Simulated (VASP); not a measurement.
# Si (a cell with a defect) in VASP: single point with PBE

Aim: the single point of Si (a cell with a defect) with PBE.

Program: VASP 6.6.1. These are calculated values, not measurements. Logs are shortened: lines on timing, memory, paths and dates and some standing lists are left out, and cuts for length are marked.

## (1) The cell of the first run

The cell holds a defect, 33 atoms: a = 9.220 Å, b = 9.220 Å, c = 9.992 Å, α = 116.09°, β = 116.09°, γ = 92.69°.

## (2) Single point, PBE

Contents of INCAR:

```
PREC = Accurate
ENCUT = 520
EDIFF = 1E-6
ISMEAR = 0
SIGMA = 0.02
LREAL = Auto
LASPH = True
NELM = 100
ALGO = Normal
ISIF = 2
LWAVE = False
LCHARG = True
GGA = PE
LELF = True
LVHAR = True
NBANDS = 88
```

Contents of KPOINTS:

```
Automatic mesh
0
Gamma
  2 2 2
  0.5 0.5 0.5
```

Contents of POSCAR:

```
Si
1.0
   -5.7769209609      3.3353068718      6.3650226989
    5.7769209609     -3.3353068718      6.3650226989
    3.8512806405      6.6706137437     -6.3650226989
Si
33
Direct
    0.2385808804      0.0718805974      0.2495100848
    0.7406605091      0.5731938828      0.2498416899
    0.1163712273      0.4549893968      0.5069198484
    0.6094517622      0.9480703878      0.4930811699
    0.4908181659      0.3233510973      0.7501564515
    0.9890736663      0.8223674812      0.7504889217
    0.8617653045      0.1978310540     -0.0000011195
    0.3727039147      0.6945088340      0.9999991628
    0.3244409845      0.4882406033      0.2501717321
    0.8212334175      0.9944934384      0.2552191453
    0.1969393688      0.8659652617      0.4994274569
    0.6975146672      0.3665384724      0.5005756519
    0.5660124363      0.7392789137      0.7447855720
    0.0742733508      0.2380698477      0.7498322904
    0.9528399566      0.6083954269      1.0000003072
    0.4472627338      0.1161125118      0.0000038061
    0.4266558116      0.2592623970      0.2498261267
    0.9275189118      0.7609817363      0.2494165422
    0.2953622491      0.6339490793      0.4934643359
    0.8019014641      0.1404853744      0.5065389034
    0.6781030495      0.5115680121      0.7505855890
    0.1768342171      0.0094381186      0.7501790442
    0.0552491615      0.3776013147      0.0000008023
    0.5522936573      0.8881833102      1.0000013977
    0.5119544065      0.6755591240      0.2501852158
    0.0110529542      0.1843026116      0.2557737321
    0.3834870811      0.0523798410      0.4994710943
    0.8840142643      0.5529047662      0.5005250408
    0.7552796793      0.9285306564      0.7442271978
    0.2617703076      0.4253735878      0.7498146853
    0.1420787730      0.7969667112      0.9999946777
    0.6339996067      0.3028135374     -0.0000003257
   -0.1226966612     -0.1251708943     -0.0000055957
```

Potentials or basis: VASP PAW PBE potentials, release 64 (Si).

On the command line:

```console
$ cat potpaw_PBE.64/Si/POTCAR > POTCAR
$ mpirun -np 1 vasp_std > vasp.out
```

OUTCAR:

```text
PREC = Accurate
   ENCUT = 520
   EDIFF = 1E-6
   ISMEAR = 0
   LREAL = Auto
   LASPH = True
   NELM = 100
   ISIF = 2
   GGA = PE

 ion  position               nearest neighbor table
   1  0.239  0.072  0.250-  27 2.35  17 2.39  31 2.39  26 2.40  33 2.96
   2  0.741  0.573  0.250-  25 2.35  32 2.36  28 2.36  18 2.39
   3  0.116  0.455  0.507-  30 2.35  28 2.35  26 2.36  19 2.37
   4  0.609  0.948  0.493-  25 2.35  27 2.35  29 2.36  20 2.37
   5  0.491  0.323  0.750-  30 2.35  32 2.36  27 2.36  21 2.39
   6  0.989  0.822  0.750-  28 2.35  22 2.39  31 2.39  29 2.40  33 2.96
   7  0.862  0.198  1.000-  32 2.35  29 2.38  26 2.38  23 2.38  33 2.99
   8  0.373  0.695  1.000-  30 2.35  25 2.35  31 2.37  24 2.38
   9  0.324  0.488  0.250-  23 2.35  19 2.35  17 2.35  25 2.39
  10  0.821  0.994  0.255-  20 2.36  24 2.37  18 2.40  26 2.41  33 2.59
  11  0.197  0.866  0.499-  19 2.35  18 2.35  22 2.36  27 2.37
  12  0.698  0.367  0.501-  20 2.35  21 2.35  17 2.36  28 2.37
  13  0.566  0.739  0.745-  19 2.36  24 2.37  21 2.40  29 2.41  33 2.59
  14  0.074  0.238  0.750-  23 2.35  20 2.35  22 2.35  30 2.39
  15  0.953  0.608  0.000-  23 2.37  21 2.39  18 2.39  31 2.40  33 2.58
  16  0.447  0.116  0.000-  24 2.35  17 2.36  22 2.36  32 2.38
  17  0.427  0.259  0.250-   9 2.35  16 2.36  12 2.36   1 2.39
  18  0.928  0.761  0.249-  11 2.35   2 2.39  15 2.39  10 2.40  33 2.98
  19  0.295  0.634  0.493-  11 2.35   9 2.35  13 2.36   3 2.37
  20  0.802  0.140  0.507-  12 2.35  14 2.35  10 2.36   4 2.37
  21  0.678  0.512  0.751-  12 2.35   5 2.39  15 2.39  13 2.40  33 2.98
  22  0.177  0.009  0.750-  14 2.35  16 2.36  11 2.36   6 2.39
  23  0.055  0.378  0.000-  14 2.35   9 2.35  15 2.37   7 2.38
  24  0.552  0.888  0.000-  16 2.35  13 2.37  10 2.37   8 2.38  33 3.00
  25  0.512  0.676  0.250-   8 2.35   4 2.35   2 2.35   9 2.39
  26  0.011  0.184  0.256-   3 2.36   7 2.38   1 2.40  10 2.41  33 2.58
  27  0.383  0.052  0.499-   4 2.35   1 2.35   5 2.36  11 2.37
  28  0.884  0.553  0.501-   3 2.35   6 2.35   2 2.36  12 2.37
  29  0.755  0.929  0.744-   4 2.36   7 2.38   6 2.40  13 2.41  33 2.58
  30  0.262  0.425  0.750-   8 2.35   3 2.35   5 2.35  14 2.39
  31  0.142  0.797  1.000-   8 2.37   6 2.39   1 2.39  15 2.40  33 2.58
  32  0.634  0.303  1.000-   7 2.35   2 2.36   5 2.36  16 2.38
  33  0.877  0.875  1.000-  31 2.58  29 2.58  26 2.58  15 2.58  13 2.59  10 2.59   6 2.96   1 2.96
                            21 2.98  18 2.98   7 2.99  24 3.00

  LATTYP: Found a face centered orthorhombic cell.
 ALAT       =    12.7300453978
 B/A-ratio  =     1.0480109906
 C/A-ratio  =     1.2101388550

  Lattice vectors:

 A1 = (   9.6282016014,   3.3353068719,   0.0000000000)
 A2 = (   3.8512806405,   6.6706137437,   6.3650226989)
 A3 = (   5.7769209609,  -3.3353068718,   6.3650226989)

Analysis of symmetry for initial positions (statically):
[... 176 lines left out ...]
   PSTRESS=    0.0 pullay stress
   NELECT =     132.0000    total number of electrons
   NUPDOWN=      -1.0000    fix difference up-down
   EMIN   =  10.00;   EMAX   =-10.00  energy-range for DOS
   EFERMI =   0.00;   METHOD = LEGACY
   ISMEAR =     0;   SIGMA  =   0.02  broadening in eV -4-tet -1-fermi 0-gaus
   EFERMI_NEDOS =   21; number of points for ismear=-14 and -15
   IALGO  =     38    algorithm
   IMIX   =      4    mixing-type and parameters
     AMIX     =   0.40;   BMIX     =  1.00
     AMIX_MAG =   1.60;   BMIX_MAG =  1.00
  volume/ion in A,a.u.               =      19.82       133.76
  Fermi-wavevector in a.u.,A,eV,Ry     =   0.960261  1.814630 12.545941  0.922101
  Thomas-Fermi vector in A             =   2.089529
   LORBIT       =      0    0 simple, 1 ext, 2 COOP (PROOUT), +10 PAW based schemes
   GGA     = PE    functional components
   LHFCALC =     F    Hartree Fock is set to
   AEXX    =    0.0000 exact exchange contribution
   IVDW    =     0    specifies the selected vdW correction
   LEPSILON=     F    determine dielectric tensor
   LRPA    =     F    only Hartree local field effects (RPA)
 non-spin polarized calculation
 Gauss-broadening in eV      SIGMA  =   0.02
  energy-cutoff  :      520.00
  volume of cell :      654.08
 maximum number of plane-waves:     17670
 NGX is ok and might be reduce to    70
   NGX = 35   NGY = 35   NGZ = 37

 number of electron     131.9999999 magnetization

 Free energy of the ion-electron system (eV)
  ---------------------------------------------------
  ext. energy  EPLUGINS =         0.00000000
  ---------------------------------------------------
  free energy    TOTEN  =      -175.28354244 eV

  energy without entropy =     -175.27655324  energy(sigma->0) =     -175.28004784

 E-fermi :   6.6613     XC(G=0):  -9.4749

 val. band max:        6.6112833178   @ k =   0.2500   0.2500   0.2500
 cond. band min:       6.6633725278   @ k =  -0.2500   0.2500  -0.2500
 fundamental gap:      0.0520892100
 Fermi energy:         6.6612695053

 k-point     1 :       0.2500    0.2500    0.2500
  band No.  band energies     occupation
      1      -6.0959      2.00000
      2      -5.2779      2.00000
      3      -5.1626      2.00000
      4      -5.1276      2.00000
      5      -4.0586      2.00000
      6      -3.9066      2.00000
[... 313 lines left out ...]
     77       8.2436      0.00000
     78       8.2682      0.00000
 [bands above 78 left out]

------------------------ aborting loop because EDIFF is reached ----------------------------------------

  FORCE on cell =-STRESS in cart. coord.  units (eV):
  Direction    XX          YY          ZZ          XY          YZ          ZX
  --------------------------------------------------------------------------------------
  -------------------------------------------------------------------------------------
  Total        8.2033309      6.0647565     -2.4559365     -1.8562513      0.0085452     -0.0081695
  in kB       20.0941621     14.8556973     -6.0158474     -4.5469109      0.0209317     -0.0200114
  external PRESSURE =       9.6446707 kB  Pullay stress =       0.0000000 kB

 VOLUME and BASIS-vectors are now :
 -----------------------------------------------------------------------------
  energy-cutoff  :      520.00
  volume of cell :      654.08
      direct lattice vectors                 reciprocal lattice vectors
    -5.776920961  3.335306872  6.365022699    -0.032456736  0.093694527  0.078554315
     5.776920961 -3.335306872  6.365022699     0.097370209  0.018738905  0.078554315
     3.851280641  6.670613744 -6.365022699     0.064913473  0.112433432  0.000000000

 POSITION                                       TOTAL-FORCE (eV/Angst)
 -----------------------------------------------------------------------------------
     -0.00208      2.22038      0.38796         0.004444      0.002994      0.000633
     -0.00523      2.22515      6.77247        -0.001701      0.001495      0.000052
      3.90846      2.25207      0.41017         0.000047     -0.005252      0.005584
      3.85517      2.15976      6.77519         0.001537      0.002848      0.006437
      1.92162      5.56256      0.40744        -0.001914      0.000520      0.000397
      1.92730      5.56224      6.75298         0.000184     -0.005022      0.002414
[... 25 lines left out ...]
      1.93804      7.77522     -0.40218         0.009296     -0.007663     -0.007543
      3.83697      6.67883      4.78738         0.007523     -0.004854     -0.006357
 -----------------------------------------------------------------------------------
    total drift:                                0.004379     -0.000959      0.005908

  FREE ENERGIE OF THE ION-ELECTRON SYSTEM (eV)
  ---------------------------------------------------
  free  energy   TOTEN  =      -175.2835424407 eV

  energy  without entropy=     -175.2765532378  energy(sigma->0) =     -175.28004784
```

It took 6 min on 1 thread of Intel Xeon Platinum 8488C (Sapphire Rapids), shared host; peak memory 0.76 GiB.

Results:

| Item | Value |
| --- | --- |
| Free energy | -175.2835 eV |
| Pressure | 1.0 GPa |
| Largest force | 0.022 eV/Å |
| Band gap on the k mesh | zero (band 66 reaches 6.68 eV, above the bottom of band 67 at 6.58 eV) |

Forces on the atoms (eV/Å):
```
Si   0.004  0.003  0.001
Si  -0.002  0.001  0.000
Si   0.000 -0.005  0.006
Si   0.002  0.003  0.006
Si  -0.002  0.001  0.000
Si   0.000 -0.005  0.002
Si  -0.019  0.011 -0.004
Si   0.002 -0.001  0.004
Si   0.000  0.000 -0.001
Si  -0.006  0.011  0.004
Si  -0.002 -0.001  0.002
Si   0.002  0.004  0.003
Si  -0.013  0.001  0.004
Si  -0.001  0.000 -0.001
Si  -0.011  0.006  0.013
Si   0.001 -0.002 -0.006
Si  -0.002 -0.006 -0.002
Si   0.010  0.006  0.001
Si  -0.002  0.004 -0.006
Si  -0.003 -0.002 -0.006
Si   0.002 -0.011  0.000
Si   0.005  0.004 -0.003
Si   0.002 -0.002  0.003
Si   0.008 -0.004 -0.004
Si  -0.003 -0.002  0.000
Si   0.001 -0.014  0.008
Si   0.002 -0.001 -0.001
Si   0.002  0.001  0.000
Si   0.012  0.007  0.006
Si  -0.001  0.003  0.000
Si  -0.005  0.004 -0.016
Si   0.009 -0.008 -0.008
Si   0.008 -0.005 -0.006
```

Stress tensor (GPa, compression positive):
```
 2.01 -0.45  0.00
-0.45  1.49  0.00
 0.00  0.00 -0.60
```

Caveat: the k points lie up to 0.41 Å⁻¹ apart.
